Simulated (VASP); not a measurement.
# GeSb4Te7 in VASP: further runs

The runs below take GeSb4Te7 through single point, with PBE.

Program: VASP 6.6.1. These are calculated values, not measurements. Logs are shortened: lines on timing, memory, paths and dates and some standing lists are left out, and cuts for length are marked.

## Step 1: The cell of the first run

It takes space group P-3m1 (No. 164, trigonal). The conventional cell has a = 4.246 Å, b = 4.246 Å, c = 24.391 Å, α = 90.00°, β = 90.00°, γ = 120.00°. Ge (site symmetry -3m) has 6 Te at 2.98 Å within 3.9 Å. Within 4.0 Å of Sb (site symmetry 3m) lie 6 Te at 3.00 to 3.17 Å. Within 3.9 Å of Sb (site symmetry 3m) lie 6 Te at 3.00 to 3.19 Å. Te (site symmetry 3m) has 3 Sb at 3.00 Å and 3 Te at 3.86 Å within 4.0 Å. Te (site symmetry 3m) has 3 Sb at 3.00 Å and 3 Te at 3.86 Å within 3.9 Å. Te (site symmetry 3m) has 3 Ge at 2.98 Å and 3 Sb at 3.19 Å within 3.9 Å. Te (site symmetry -3m) has 6 Sb at 3.17 Å and 6 Te at 4.25 Å within 4.3 Å.

## Step 2: Single point, PBE (strain -1.0%)

Contents of INCAR:

```
SYSTEM = GeSb4Te7
PREC = Accurate
ENCUT = 520
EDIFF = 1E-6
ISMEAR = 0
SIGMA = 0.01
LREAL = .False.
LASPH = .True.
NELM = 80
ALGO = Normal
ISIF = 2
LWAVE = .False.
LCHARG = .False.
GGA = PE
NBANDS = 50
LUSENCCL = .False.
```

Contents of KPOINTS:

```
Automatic mesh
0
Gamma
  6 6 1
  0 0 0
```

Contents of POSCAR:

```
GeSb4Te7
1.0
    4.2464072558      0.0000000000      0.0000000000
   -2.1232036279      3.6774965583      0.0000000000
    0.0000000000      0.0000000000     24.3914006655
Ge Sb Te
1 4 7
Direct
    0.0000000000      0.0000000000      0.5000000000
    0.6666666667      0.3333333333      0.9176796714
    0.3333333333      0.6666666667      0.3468463696
    0.3333333333      0.6666666667      0.0823203286
    0.6666666667      0.3333333333      0.6531536304
    0.3333333333      0.6666666667      0.8464580293
    0.6666666667      0.3333333333      0.1535419707
    0.0000000000      0.0000000000      0.7239757683
    0.6666666667      0.3333333333      0.4302565413
    0.3333333333      0.6666666667      0.5697434587
    0.0000000000      0.0000000000      0.0000000000
    0.0000000000      0.0000000000      0.2760242317
```

Potentials or basis: VASP PAW PBE potentials, release 64 (Ge_d, Sb, Te).

Started as:

```
$ cat potpaw_PBE.64/Ge_d/POTCAR potpaw_PBE.64/Sb/POTCAR potpaw_PBE.64/Te/POTCAR > POTCAR
$ mpirun -np 1 vasp_std > vasp.out
```

OUTCAR:

```text
SYSTEM = GeSb4Te7
   PREC = Accurate
   ENCUT = 520
   EDIFF = 1E-6
   ISMEAR = 0
   LREAL = .False.
   LASPH = .True.
   NELM = 80
   ISIF = 2
   GGA = PE

 ion  position               nearest neighbor table
   1  0.000  0.000  0.500-   9 2.98  10 2.98  10 2.98   9 2.98   9 2.98  10 2.98
   2  0.667  0.333  0.918-   6 3.00   6 3.00   6 3.00  11 3.17  11 3.17  11 3.17
   3  0.333  0.667  0.347-  12 3.00  12 3.00  12 3.00   9 3.19   9 3.19   9 3.19
   4  0.333  0.667  0.082-   7 3.00   7 3.00   7 3.00  11 3.17  11 3.17  11 3.17
   5  0.667  0.333  0.653-   8 3.00   8 3.00   8 3.00  10 3.19  10 3.19  10 3.19
   6  0.333  0.667  0.846-   2 3.00   2 3.00   2 3.00
   7  0.667  0.333  0.154-   4 3.00   4 3.00   4 3.00
   8  0.000  0.000  0.724-   5 3.00   5 3.00   5 3.00
   9  0.667  0.333  0.430-   1 2.98   1 2.98   1 2.98   3 3.19   3 3.19   3 3.19
  10  0.333  0.667  0.570-   1 2.98   1 2.98   1 2.98   5 3.19   5 3.19   5 3.19
  11  0.000  0.000  0.000-   2 3.17   4 3.17   4 3.17   2 3.17   2 3.17   4 3.17
  12  0.000  0.000  0.276-   3 3.00   3 3.00   3 3.00

  LATTYP: Found a hexagonal cell.
 ALAT       =     4.2464072558
 C/A-ratio  =     5.7440088047

  Lattice vectors:

 A1 = (   4.2464072558,   0.0000000000,   0.0000000000)
 A2 = (  -2.1232036279,   3.6774965583,   0.0000000000)
 A3 = (   0.0000000000,   0.0000000000,  24.3914006655)

Analysis of symmetry for initial positions (statically):
=====================================================================
 Subroutine PRICEL returns:
 Original cell was already a primitive cell.

 Routine SETGRP: Setting up the symmetry group for a
 hexagonal supercell.

 Subroutine GETGRP returns: Found 12 space group operations
 (whereof 12 operations were pure point group operations)
 out of a pool of 24 trial point group operations.

The static configuration has the point symmetry D_3d.

Analysis of symmetry for dynamics (positions and initial velocities):
=====================================================================
 Subroutine PRICEL returns:
 Original cell was already a primitive cell.

 Routine SETGRP: Setting up the symmetry group for a
 hexagonal supercell.

 Subroutine GETGRP returns: Found 12 space group operations
 (whereof 12 operations were pure point group operations)
 out of a pool of 24 trial point group operations.

The dynamic configuration has the point symmetry D_3d.

 Subroutine INISYM returns: Found 12 space group operations
 (whereof 12 operations are pure point group operations),
 and found     1 'primitive' translations

----------------------------------------------------------------------------------------

                                     Primitive cell

  volume of cell :     380.8997

  direct lattice vectors                    reciprocal lattice vectors
     4.246407256  0.000000000  0.000000000     0.235493192  0.135962058 -0.000000000
    -2.123203628  3.677496558  0.000000000     0.000000000  0.271924116  0.000000000
     0.000000000  0.000000000 24.391400666     0.000000000 -0.000000000  0.040998056

  length of vectors
     4.246407256  4.246407256 24.391400666     0.271924116  0.271924116  0.040998056

  position of ions in fractional coordinates (direct lattice)
     0.000000000  0.000000000  0.500000000
     0.666666667  0.333333333  0.917679671
     0.333333333  0.666666667  0.346846370
     0.333333333  0.666666667  0.082320329
     0.666666667  0.333333333  0.653153630
     0.333333333  0.666666667  0.846458029
     0.666666667  0.333333333  0.153541971
     0.000000000  0.000000000  0.723975768
     0.666666667  0.333333333  0.430256541
     0.333333333  0.666666667  0.569743459
     0.000000000  0.000000000  0.000000000
     0.000000000  0.000000000  0.276024232

  ion indices of the primitive-cell ions
   primitive index   ion index
                 1           1
                 2           2
                 3           3
                 4           4
                 5           5
                 6           6
                 7           7
                 8           8
                 9           9
                10          10
                11          11
                12          12

----------------------------------------------------------------------------------------

 KPOINTS: Automatic mesh

Automatic generation of k-mesh.
 Grid dimensions read from file:
 generate k-points for:    6    6    1

 Generating k-lattice:

  Cartesian coordinates                     Fractional coordinates (reciprocal lattice)
     0.039248865  0.022660343 -0.000000000     0.166666667  0.000000000  0.000000000
     0.000000000  0.045320686  0.000000000     0.000000000  0.166666667  0.000000000
     0.000000000 -0.000000000  0.040998056     0.000000000  0.000000000  1.000000000

  Length of vectors
     0.045320686  0.045320686  0.040998056

  Shift w.r.t. Gamma in fractional coordinates (k-lattice)
     0.000000000  0.000000000  0.000000000

 Subroutine IBZKPT returns following result:
 ===========================================

 Found      7 irreducible k-points:

 Following reciprocal coordinates:
            Coordinates               Weight
  0.000000  0.000000  0.000000      1.000000
  0.166667  0.000000  0.000000      6.000000
  0.333333  0.000000  0.000000      6.000000
  0.500000  0.000000  0.000000      3.000000
  0.166667  0.166667  0.000000      6.000000
  0.333333  0.166667  0.000000     12.000000
  0.333333  0.333333  0.000000      2.000000
   k-points           NKPTS =      7   k-points in BZ     NKDIM =      7   number of bands    NBANDS=     50
   number of dos      NEDOS =    301   number of ions     NIONS =     12
   total plane-waves  NPLWV = 196608
   dimension x,y,z NGX =    32 NGY =   32 NGZ =  192
   dimension x,y,z NGXF=    64 NGYF=   64 NGZF=  384
   ions per type =               1   4   7
   NGX,Y,Z   is equivalent  to a cutoff of  12.53, 12.53, 13.09 a.u.
   NGXF,Y,Z  is equivalent  to a cutoff of  25.06, 25.06, 26.17 a.u.
 SYSTEM =  GeSb4Te7
   PREC   = accura    normal or accurate (medium, high low for compatibility)
   ISTART =      0    job   : 0-new  1-cont  2-samecut
   ICHARG =      2    charge: 1-file 2-atom 10-const
   ISPIN  =      1    spin polarized calculation?
   LNONCOLLINEAR =      F non collinear calculations
   LSORBIT =      F    spin-orbit coupling
   LASPH  =      T    aspherical Exc in radial PAW
   ENCUT  =  520.0 eV  38.22 Ry    6.18 a.u.   7.90  7.90 45.35*2*pi/ulx,y,z
   NELM   =     80;   NELMIN=  2; NELMDL= -5     # of ELM steps
   EDIFF  = 0.1E-05   stopping-criterion for ELM
   LREAL  =      F    real-space projection
   EDIFFG = 0.1E-04   stopping-criterion for IOM
   NSW    =      0    number of steps for IOM
   IBRION =     -1    ionic relax: 0-MD 1-quasi-New 2-CG
   NFREE  =      0    steps in history (QN), initial steepest desc. (CG)
   ISIF   =      2    stress and relaxation
   ISYM   =      2    0-nonsym 1-usesym 2-fastsym
   POTIM  = 0.5000    time-step for ionic-motion
   TEBEG  =    0.0;   TEEND  =   0.0 temperature during run
   PSTRESS=    0.0 pullay stress
   NELECT =      76.0000    total number of electrons
   NUPDOWN=      -1.0000    fix difference up-down
   EMIN   =  10.00;   EMAX   =-10.00  energy-range for DOS
   EFERMI =   0.00;   METHOD = LEGACY
   ISMEAR =     0;   SIGMA  =   0.01  broadening in eV -4-tet -1-fermi 0-gaus
   EFERMI_NEDOS =   21; number of points for ismear=-14 and -15
   IALGO  =     38    algorithm
   IMIX   =      4    mixing-type and parameters
     AMIX     =   0.40;   BMIX     =  1.00
     AMIX_MAG =   1.60;   BMIX_MAG =  1.00
  volume/ion in A,a.u.               =      31.74       214.20
  Fermi-wavevector in a.u.,A,eV,Ry     =   0.956627  1.807762 12.451161  0.915135
  Thomas-Fermi vector in A             =   2.085572
   LORBIT       =      0    0 simple, 1 ext, 2 COOP (PROOUT), +10 PAW based schemes
   GGA     = PE    functional components
   LHFCALC =     F    Hartree Fock is set to
   AEXX    =    0.0000 exact exchange contribution
   IVDW    =     0    specifies the selected vdW correction
   LEPSILON=     F    determine dielectric tensor
   LRPA    =     F    only Hartree local field effects (RPA)
 non-spin polarized calculation
 Gauss-broadening in eV      SIGMA  =   0.01
  energy-cutoff  :      520.00
  volume of cell :      380.90
 maximum number of plane-waves:     10308
 NGX is ok and might be reduce to    32
   NGX = 15   NGY = 15   NGZ = 91

 number of electron      76.0000017 magnetization

 Free energy of the ion-electron system (eV)
  ---------------------------------------------------
  ext. energy  EPLUGINS =         0.00000000
  ---------------------------------------------------
  free energy    TOTEN  =       -44.51720726 eV

  energy without entropy =      -44.51720726  energy(sigma->0) =      -44.51720726

 E-fermi :   6.3453     XC(G=0):  -9.2842

 val. band max:        6.2653779757   @ k =   0.0000   0.0000   0.0000
 cond. band min:       6.8611676819   @ k =   0.0000   0.0000   0.0000
 fundamental gap:      0.5957897062
 Fermi energy:         6.3453314981

 k-point     1 :       0.0000    0.0000    0.0000
  band No.  band energies     occupation
      1     -18.5682      2.00000
      2     -18.5682      2.00000
      3     -18.5640      2.00000
      4     -18.5614      2.00000
      5     -18.5614      2.00000
      6      -6.8606      2.00000
[... 42 lines left out ...]
     49       8.0059      0.00000
     50       8.1651      0.00000

 k-point     2 :       0.1667    0.0000    0.0000
  band No.  band energies     occupation
      1     -18.5689      2.00000
      2     -18.5680      2.00000
      3     -18.5636      2.00000
      4     -18.5614      2.00000
      5     -18.5609      2.00000
      6      -6.6080      2.00000
[... 257 lines left out ...]
 k-point     7 :       0.3333    0.3333    0.0000
  band No.  band energies     occupation
      1     -18.5694      2.00000
      2     -18.5694      2.00000
      3     -18.5623      2.00000
      4     -18.5605      2.00000
      5     -18.5605      2.00000
      6      -4.7211      2.00000
[... 42 lines left out ...]
     49      10.0274      0.00000
     50      10.0274      0.00000

------------------------ aborting loop because EDIFF is reached ----------------------------------------

  FORCE on cell =-STRESS in cart. coord.  units (eV):
  Direction    XX          YY          ZZ          XY          YZ          ZX
  --------------------------------------------------------------------------------------
  -------------------------------------------------------------------------------------
  Total        3.8028901      3.8028901      1.5170797     -0.0000000     -0.0000000      0.0000000
  in kB       15.9960847     15.9960847      6.3812877     -0.0000000     -0.0000000      0.0000000
  external PRESSURE =      12.7911524 kB  Pullay stress =       0.0000000 kB

 VOLUME and BASIS-vectors are now :
 -----------------------------------------------------------------------------
  energy-cutoff  :      520.00
  volume of cell :      380.90
      direct lattice vectors                 reciprocal lattice vectors
     4.246407256  0.000000000  0.000000000     0.235493192  0.135962058 -0.000000000
    -2.123203628  3.677496558  0.000000000     0.000000000  0.271924116  0.000000000
     0.000000000  0.000000000 24.391400666     0.000000000 -0.000000000  0.040998056

 POSITION                                       TOTAL-FORCE (eV/Angst)
 -----------------------------------------------------------------------------------
      0.00000      0.00000     12.19570        -0.000000      0.000000      0.000000
      2.12320      1.22583     22.38349        -0.000000     -0.000000      0.027778
     -0.00000      2.45166      8.46007         0.000000     -0.000000      0.033574
     -0.00000      2.45166      2.00791        -0.000000      0.000000     -0.027778
      2.12320      1.22583     15.93133        -0.000000      0.000000     -0.033574
     -0.00000      2.45166     20.64630         0.000000     -0.000000     -0.030201
      2.12320      1.22583      3.74510        -0.000000      0.000000      0.030201
      0.00000      0.00000     17.65878         0.000000      0.000000      0.031616
      2.12320      1.22583     10.49456         0.000000      0.000000     -0.014836
     -0.00000      2.45166     13.89684         0.000000      0.000000      0.014836
      0.00000      0.00000      0.00000        -0.000000      0.000000      0.000000
      0.00000      0.00000      6.73262        -0.000000      0.000000     -0.031616
 -----------------------------------------------------------------------------------
    total drift:                                0.000000     -0.000000      0.000000

  FREE ENERGIE OF THE ION-ELECTRON SYSTEM (eV)
  ---------------------------------------------------
  free  energy   TOTEN  =       -44.5172072627 eV

  energy  without entropy=      -44.5172072627  energy(sigma->0) =      -44.51720726
```

Wall time 60 s (1 × NVIDIA H100 80GB with 1 thread of Intel Xeon Platinum 8481C at 2.70GHz (Sapphire Rapids), shared host); peak memory 1.4 GiB.

What came out:

```yaml
Free_energy: -44.5172 eV
Pressure: 1.3 GPa
Largest_force: 0.034 eV/Å
Band_gap_on_the_k_mesh: 0.60 eV
```

Forces on the atoms (eV/Å):
```
Ge   0.000  0.000  0.000
Sb   0.000  0.000  0.028
Sb   0.000  0.000  0.034
Sb   0.000  0.000 -0.028
Sb   0.000  0.000 -0.034
Te   0.000  0.000 -0.030
Te   0.000  0.000  0.030
Te   0.000  0.000  0.032
Te   0.000  0.000 -0.015
Te   0.000  0.000  0.015
Te   0.000  0.000  0.000
Te   0.000  0.000 -0.032
```

Caveat: the cell differs from its parent crystal (strain -1.0%); spin-orbit coupling is left out, which moves the levels of the heavy elements; an odd mesh through Γ misses points on the zone boundary, where band edges can lie; this functional lacks dispersion, which binds the layers, so the pressure and a relaxed spacing across them are unreliable.

## Step 3: Single point, PBE

This run uses another cell than the first one, of 32.71 Å³/atom.

Contents of INCAR:

```
PREC = Accurate
ENCUT = 520
EDIFF = 1E-6
ISMEAR = 0
SIGMA = 0.01
LREAL = False
LASPH = True
NELM = 100
ALGO = Normal
ISIF = 2
LWAVE = False
LCHARG = False
GGA = PE
NBANDS = 50
LUSENCCL = False
```

Contents of KPOINTS:

```
Automatic mesh
0
Gamma
  6 6 1
```

Contents of POSCAR:

```
GeSb4Te7
1.0
    4.2893002584      0.0000000000      0.0000000000
   -2.1446501292      3.7146429882      0.0000000000
    0.0000000000      0.0000000000     24.6377784500
Ge Sb Te
1 4 7
Direct
    0.0000000000      0.0000000000      0.5000000000
    0.6666666667      0.3333333333      0.9187950871
    0.3333333333      0.6666666667      0.3487185384
    0.3333333333      0.6666666667      0.0812049129
    0.6666666667      0.3333333333      0.6512814616
    0.3333333333      0.6666666667      0.8489039437
    0.6666666667      0.3333333333      0.1510960563
    0.0000000000      0.0000000000      0.7207162218
    0.6666666667      0.3333333333      0.4310805207
    0.3333333333      0.6666666667      0.5689194793
    0.0000000000      0.0000000000      0.0000000000
    0.0000000000      0.0000000000      0.2792837782
```

Potentials or basis: VASP PAW PBE potentials, release 64 (Ge_d, Sb, Te).

Started as:

```
$ cat potpaw_PBE.64/Ge_d/POTCAR potpaw_PBE.64/Sb/POTCAR potpaw_PBE.64/Te/POTCAR > POTCAR
$ mpirun -np 1 vasp_std > vasp.out
```

Wall time 59 s (1 × NVIDIA H100 80GB with 1 thread of Intel Xeon Platinum 8481C at 2.70GHz (Sapphire Rapids), shared host); peak memory 1.4 GiB.

The run converged. Its results:

```yaml
Free_energy: -44.5727 eV
Pressure: 0.4 GPa
Largest_force: 0.031 eV/Å
Band_gap_on_the_k_mesh: 0.59 eV
```

Forces on the atoms (eV/Å):
```
Ge   0.000  0.000  0.000
Sb   0.000  0.000  0.026
Sb   0.000  0.000  0.031
Sb   0.000  0.000 -0.026
Sb   0.000  0.000 -0.031
Te   0.000  0.000 -0.028
Te   0.000  0.000  0.028
Te   0.000  0.000  0.029
Te   0.000  0.000 -0.016
Te   0.000  0.000  0.016
Te   0.000  0.000  0.000
Te   0.000  0.000 -0.029
```

Stress tensor (GPa, compression positive):
```
0.52 0.00 0.00
0.00 0.52 0.00
0.00 0.00 0.14
```

Levels at points of the mesh, in eV from the valence-band top:
```
           k point  band 36  band 37  band 38  band 39  band 40  band 41
(0.00, 0.00, 0.00)    -0.96    -0.18     0.00     0.59     0.64     0.72
(0.50, 0.00, 0.00)    -1.18    -0.92    -0.80     0.91     0.92     1.24
```

Caveat: spin-orbit coupling is left out, which moves the levels of the heavy elements; an odd mesh through Γ misses points on the zone boundary, where band edges can lie; this functional lacks dispersion, which binds the layers, so the pressure and a relaxed spacing across them are unreliable.

(Continued in part 2 of 2.)
